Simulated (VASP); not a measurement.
# GaSi31H (a cell with a defect) in VASP: a series of runs

The runs below take GaSi31H (a cell with a defect) through single point, with PBE, LDA.

All numbers are computed with VASP 6.6.1; they aren't measurements. Logs are shortened: lines on timing, memory, paths and dates and some standing lists are left out, and cuts for length are marked.

## 1. The cell of the first run

The cell holds a defect, 33 atoms: a = 9.474 Å, b = 9.474 Å, c = 9.474 Å, α = 109.47°, β = 109.47°, γ = 109.47°.

## 2. Single point, PBE

INCAR

```
SYSTEM = GaSi31H
PREC = Accurate
ENCUT = 400
EDIFF = 1E-6
ISMEAR = 0
SIGMA = 0.01
LREAL = Auto
LASPH = .TRUE.
NELM = 120
ALGO = Normal
ISIF = 2
LWAVE = .FALSE.
LCHARG = .FALSE.
GGA = PE
NBANDS = 91
GGA_COMPAT = .FALSE.
```

KPOINTS

```
Automatic mesh
0
Gamma
  1 1 1
  0.25 0.25 0.25
```

POSCAR

```
GaSi31H
1.0
   -5.4697269702      5.4697269702      5.4697269702
    5.4697269702     -5.4697269702      5.4697269702
    5.4697269702      5.4697269702     -5.4697269702
Si Ga H
31 1 1
Direct
   -0.0001414709      0.0008927989      0.2522763147
   -0.0002281974      0.2526073773      0.0003980161
   -0.0038261343      0.5008740055      0.7519475092
   -0.0043513497      0.7527403701      0.5005118928
    0.2524222143      0.0027282661      0.0023227197
    0.2481701670      0.2490261221      0.7488742213
    0.2105040674      0.5009165032      0.5000878480
    0.2480444843      0.7491467723      0.2486827555
    0.4998428062      0.0008559020      0.7522619860
    0.5002083341      0.2387395608      0.5005919494
    0.5005682029      0.5008616858      0.2385183328
    0.5000240070      0.7527311235      0.0007459626
    0.7505555884     -0.0009420105      0.5004856132
    0.7438638877      0.2490442809      0.2486684495
    0.7507977032      0.5008819977     -0.0014917273
    0.7623605810      0.7629760430      0.7626971488
   -0.0011836827      0.0013007258      0.5005311495
   -0.0116242443      0.2442733813      0.2438443704
   -0.0009548912      0.5008807291      0.0005504400
    0.0047775546      0.7554669730      0.7550940875
    0.2484334613     -0.0016118160      0.2494250898
    0.2485023613      0.2499087724     -0.0018484172
    0.2457910108      0.5008812702      0.7568014785
    0.2449143822      0.7575163717      0.5004570189
    0.4984467118      0.0004813798      0.0001383282
    0.4995370663      0.2493800367      0.7516523754
    0.4994800510      0.7518451672      0.2491509879
    0.7509195503      0.0033386139      0.7519115421
    0.7501625756      0.2463067414      0.5004902510
    0.7503636349      0.5008811163      0.2457560382
    0.7510338505      0.7523795822      0.0031310000
    0.5532018093      0.5008464236      0.5007251518
    0.3677560556      0.5013769530      0.4952333921
```

Potentials or basis: VASP PAW PBE potentials, release 64 (Si, Ga_d, H).

Started as:

```
$ cat potpaw_PBE.64/Si/POTCAR potpaw_PBE.64/Ga_d/POTCAR potpaw_PBE.64/H/POTCAR > POTCAR
$ mpirun -np 1 vasp_std > vasp.out
```

OUTCAR:

```text
SYSTEM = GaSi31H
   PREC = Accurate
   ENCUT = 400
   EDIFF = 1E-6
   ISMEAR = 0
   LREAL = Auto
   LASPH = .TRUE.
   NELM = 120
   ISIF = 2
   GGA = PE

 ion  position               nearest neighbor table
   1  1.000  0.001  0.252-  17 2.35  31 2.36  18 2.37  21 2.37
   2  1.000  0.253  0.000-  19 2.35  28 2.36  18 2.37  22 2.37
   3  0.996  0.501  0.752-  19 2.35  23 2.35  20 2.38  29 2.38
   4  0.996  0.753  0.501-  17 2.34  24 2.35  20 2.38  30 2.38
   5  0.252  0.003  0.002-  20 2.34  25 2.34  22 2.37  21 2.37
   6  0.248  0.249  0.749-  17 2.35  22 2.36  23 2.37  26 2.37
[... 24 lines left out ...]
  31  0.751  0.752  0.003-  16 2.35   1 2.36  15 2.37  12 2.37
  32  0.553  0.501  0.501-  33 1.74  10 2.36  16 2.36  11 2.37
  33  0.368  0.501  0.495-   7 1.50  32 1.74

  LATTYP: Found a body centered cubic cell.
 ALAT       =    10.9394539404

  Lattice vectors:

 A1 = (  -5.4697269702,   5.4697269702,   5.4697269702)
 A2 = (   5.4697269702,  -5.4697269702,   5.4697269702)
 A3 = (   5.4697269702,   5.4697269702,  -5.4697269702)

Analysis of symmetry for initial positions (statically):
=====================================================================
 Subroutine PRICEL returns:
 Original cell was already a primitive cell.

 Routine SETGRP: Setting up the symmetry group for a
 body centered cubic supercell.

 Subroutine GETGRP returns: Found  1 space group operations
 (whereof  1 operations were pure point group operations)
 out of a pool of 48 trial point group operations.

The static configuration has the point symmetry C_1 .

Analysis of symmetry for dynamics (positions and initial velocities):
=====================================================================
 Subroutine PRICEL returns:
 Original cell was already a primitive cell.

 Routine SETGRP: Setting up the symmetry group for a
 body centered cubic supercell.

 Subroutine GETGRP returns: Found  1 space group operations
 (whereof  1 operations were pure point group operations)
 out of a pool of 48 trial point group operations.

The dynamic configuration has the point symmetry C_1 .

 Subroutine INISYM returns: Found  1 space group operations
 (whereof  1 operations are pure point group operations),
 and found     1 'primitive' translations

----------------------------------------------------------------------------------------

                                     Primitive cell

  volume of cell :     654.5713

  direct lattice vectors                    reciprocal lattice vectors
    -5.469726970  5.469726970  5.469726970     0.000000000  0.091412241  0.091412241
     5.469726970 -5.469726970  5.469726970     0.091412241  0.000000000  0.091412241
     5.469726970  5.469726970 -5.469726970     0.091412241  0.091412241  0.000000000

  length of vectors
     9.473845016  9.473845016  9.473845016     0.129276431  0.129276431  0.129276431

  position of ions in fractional coordinates (direct lattice)
     0.999858529  0.000892799  0.252276315
     0.999771803  0.252607377  0.000398016
     0.996173866  0.500874006  0.751947509
     0.995648650  0.752740370  0.500511893
     0.252422214  0.002728266  0.002322720
     0.248170167  0.249026122  0.748874221
[... 25 lines left out ...]
     0.553201809  0.500846424  0.500725152
     0.367756056  0.501376953  0.495233392

  ion indices of the primitive-cell ions
   primitive index   ion index
                 1           1
                 2           2
                 3           3
                 4           4
                 5           5
                 6           6
[... 25 lines left out ...]
                32          32
                33          33

----------------------------------------------------------------------------------------

 KPOINTS: Automatic mesh

Automatic generation of k-mesh.
 Grid dimensions read from file:
 generate k-points for:    1    1    1

 Generating k-lattice:

  Cartesian coordinates                     Fractional coordinates (reciprocal lattice)
     0.000000000  0.091412241  0.091412241     1.000000000  0.000000000  0.000000000
     0.091412241  0.000000000  0.091412241     0.000000000  1.000000000  0.000000000
     0.091412241  0.091412241  0.000000000     0.000000000  0.000000000  1.000000000

  Length of vectors
     0.129276431  0.129276431  0.129276431

  Shift w.r.t. Gamma in fractional coordinates (k-lattice)
     0.250000000  0.250000000  0.250000000

 Subroutine IBZKPT returns following result:
 ===========================================

 Found      1 irreducible k-points:

 Following reciprocal coordinates:
            Coordinates               Weight
  0.250000  0.250000  0.250000      2.000000
   k-points           NKPTS =      1   k-points in BZ     NKDIM =      1   number of bands    NBANDS=     91
   number of dos      NEDOS =    301   number of ions     NIONS =     33
   total plane-waves  NPLWV = 262144
   dimension x,y,z NGX =    64 NGY =   64 NGZ =   64
   dimension x,y,z NGXF=   128 NGYF=  128 NGZF=  128
   ions per type =              31   1   1
   NGX,Y,Z   is equivalent  to a cutoff of  11.23, 11.23, 11.23 a.u.
   NGXF,Y,Z  is equivalent  to a cutoff of  22.46, 22.46, 22.46 a.u.
 SYSTEM =  GaSi31H
   PREC   = accura    normal or accurate (medium, high low for compatibility)
   ISTART =      0    job   : 0-new  1-cont  2-samecut
   ICHARG =      2    charge: 1-file 2-atom 10-const
   ISPIN  =      1    spin polarized calculation?
   LNONCOLLINEAR =      F non collinear calculations
   LSORBIT =      F    spin-orbit coupling
   LASPH  =      T    aspherical Exc in radial PAW
   ENCUT  =  400.0 eV  29.40 Ry    5.42 a.u.  15.45 15.45 15.45*2*pi/ulx,y,z
   NELM   =    120;   NELMIN=  2; NELMDL= -5     # of ELM steps
   EDIFF  = 0.1E-05   stopping-criterion for ELM
   LREAL  =      T    real-space projection
   EDIFFG = 0.1E-04   stopping-criterion for IOM
   NSW    =      0    number of steps for IOM
   IBRION =     -1    ionic relax: 0-MD 1-quasi-New 2-CG
   NFREE  =      0    steps in history (QN), initial steepest desc. (CG)
   ISIF   =      2    stress and relaxation
   ISYM   =      2    0-nonsym 1-usesym 2-fastsym
   POTIM  = 0.5000    time-step for ionic-motion
   TEBEG  =    0.0;   TEEND  =   0.0 temperature during run
   PSTRESS=    0.0 pullay stress
   NELECT =     138.0000    total number of electrons
   NUPDOWN=      -1.0000    fix difference up-down
   EMIN   =  10.00;   EMAX   =-10.00  energy-range for DOS
   EFERMI =   0.00;   METHOD = LEGACY
   ISMEAR =     0;   SIGMA  =   0.01  broadening in eV -4-tet -1-fermi 0-gaus
   EFERMI_NEDOS =   21; number of points for ismear=-14 and -15
   IALGO  =     38    algorithm
   IMIX   =      4    mixing-type and parameters
     AMIX     =   0.40;   BMIX     =  1.00
     AMIX_MAG =   1.60;   BMIX_MAG =  1.00
  volume/ion in A,a.u.               =      19.84       133.86
  Fermi-wavevector in a.u.,A,eV,Ry     =   0.974351  1.841257 12.916832  0.949360
  Thomas-Fermi vector in A             =   2.104804
   LORBIT       =      0    0 simple, 1 ext, 2 COOP (PROOUT), +10 PAW based schemes
   GGA     = PE    functional components
   LHFCALC =     F    Hartree Fock is set to
   AEXX    =    0.0000 exact exchange contribution
   IVDW    =     0    specifies the selected vdW correction
   LEPSILON=     F    determine dielectric tensor
   LRPA    =     F    only Hartree local field effects (RPA)
 non-spin polarized calculation
 Gauss-broadening in eV      SIGMA  =   0.01
  energy-cutoff  :      400.00
  volume of cell :      654.57
 maximum number of plane-waves:     11872
 NGX is ok and might be reduce to    64
   NGX = 31   NGY = 31   NGZ = 31

 number of electron     137.9999999 magnetization

 Free energy of the ion-electron system (eV)
  ---------------------------------------------------
  ext. energy  EPLUGINS =         0.00000000
  ---------------------------------------------------
  free energy    TOTEN  =      -170.96072520 eV

  energy without entropy =     -170.96072520  energy(sigma->0) =     -170.96072520

 E-fermi :   5.2350     XC(G=0):  -9.3404

 val. band max:        5.1711678932   @ k =   0.2500   0.2500   0.2500
 cond. band min:       6.7948872212   @ k =   0.2500   0.2500   0.2500
 fundamental gap:      1.6237193280
 Fermi energy:         5.2350133541

 k-point     1 :       0.2500    0.2500    0.2500
  band No.  band energies     occupation
      1      -8.9921      2.00000
      2      -8.8502      2.00000
      3      -8.8497      2.00000
      4      -8.7661      2.00000
      5      -8.7657      2.00000
      6      -5.5599      2.00000
[... 73 lines left out ...]
     80       7.3609      0.00000
     81       7.3627      0.00000
 [bands above 81 left out]

------------------------ aborting loop because EDIFF is reached ----------------------------------------

  FORCE on cell =-STRESS in cart. coord.  units (eV):
  Direction    XX          YY          ZZ          XY          YZ          ZX
  --------------------------------------------------------------------------------------
  -------------------------------------------------------------------------------------
  Total        8.2020119      8.3110170      8.1935941     -1.0970668      1.0896172     -0.9835981
  in kB       20.0758545     20.3426637     20.0552504     -2.6852623      2.6670280     -2.4075278
  external PRESSURE =      20.1579229 kB  Pullay stress =       0.0000000 kB

 VOLUME and BASIS-vectors are now :
 -----------------------------------------------------------------------------
  energy-cutoff  :      400.00
  volume of cell :      654.57
      direct lattice vectors                 reciprocal lattice vectors
    -5.469726970  5.469726970  5.469726970     0.000000000  0.091412241  0.091412241
     5.469726970 -5.469726970  5.469726970     0.091412241  0.000000000  0.091412241
     5.469726970  5.469726970 -5.469726970     0.091412241  0.091412241  0.000000000

 POSITION                                       TOTAL-FORCE (eV/Angst)
 -----------------------------------------------------------------------------------
     -4.08419      6.84395      4.09395         0.001340      0.000345      0.000240
     -4.08461      4.08896      6.84800         0.000055      0.000401     -0.000939
      1.40379      6.82210      4.07550        -0.000510      0.003589      0.001591
      1.40902      4.06631      6.82555        -0.000457      0.000298      0.004035
     -1.35305      1.37846      1.38290        -0.000497     -0.000738     -0.000540
      4.10082      4.09146     -1.37661         0.000122     -0.002160     -0.000676
[... 25 lines left out ...]
      2.45246      3.02520      3.02653        -0.005435      0.006215      0.004848
      3.43966      1.97792      2.04513         0.009644     -0.010801     -0.009449
 -----------------------------------------------------------------------------------
    total drift:                               -0.003704      0.000538     -0.003186

  FREE ENERGIE OF THE ION-ELECTRON SYSTEM (eV)
  ---------------------------------------------------
  free  energy   TOTEN  =      -170.9607252007 eV

  energy  without entropy=     -170.9607252007  energy(sigma->0) =     -170.96072520
```

Run time: 3.3 min. Hardware: 1 thread of Intel Xeon (Emerald Rapids), shared host; peak memory 0.54 GiB.

Results:

```
Free energy            : -170.9607 eV
Pressure               : 2.0 GPa
Largest force          : 0.017 eV/Å
Band gap on the k mesh : 1.62 eV
```

Forces on the atoms (eV/Å):
```
Si   0.001  0.000  0.000
Si   0.000  0.000 -0.001
Si  -0.001  0.004  0.002
Si   0.000  0.000  0.004
Si   0.000 -0.001 -0.001
Si   0.000 -0.002 -0.001
Si  -0.005  0.006  0.005
Si   0.001 -0.001 -0.001
Si   0.000  0.000 -0.002
Si  -0.002  0.001 -0.001
Si  -0.002  0.000  0.002
Si   0.000  0.000  0.000
Si  -0.001  0.002  0.000
Si  -0.002  0.000  0.001
Si   0.000  0.000  0.001
Si   0.001  0.001  0.001
Si   0.001 -0.001 -0.001
Si   0.002  0.001  0.001
Si   0.002 -0.002 -0.001
Si   0.000 -0.001 -0.001
Si   0.001  0.000  0.000
Si   0.001  0.000  0.000
Si  -0.001 -0.002  0.001
Si  -0.001  0.000 -0.002
Si   0.001 -0.001 -0.001
Si  -0.001  0.000  0.000
Si  -0.001  0.000 -0.001
Si  -0.001  0.000 -0.001
Si   0.001 -0.001  0.000
Si   0.001  0.000 -0.001
Si  -0.001 -0.001  0.000
Ga  -0.005  0.006  0.005
H    0.010 -0.011 -0.009
```

Stress tensor (GPa, compression positive):
```
 2.01 -0.27 -0.24
-0.27  2.03  0.27
-0.24  0.27  2.01
```

Caveat: the k points lie up to 0.81 Å⁻¹ apart, too coarse for converged energies, forces and pressures.

(Part 1 of 3 ends here.)
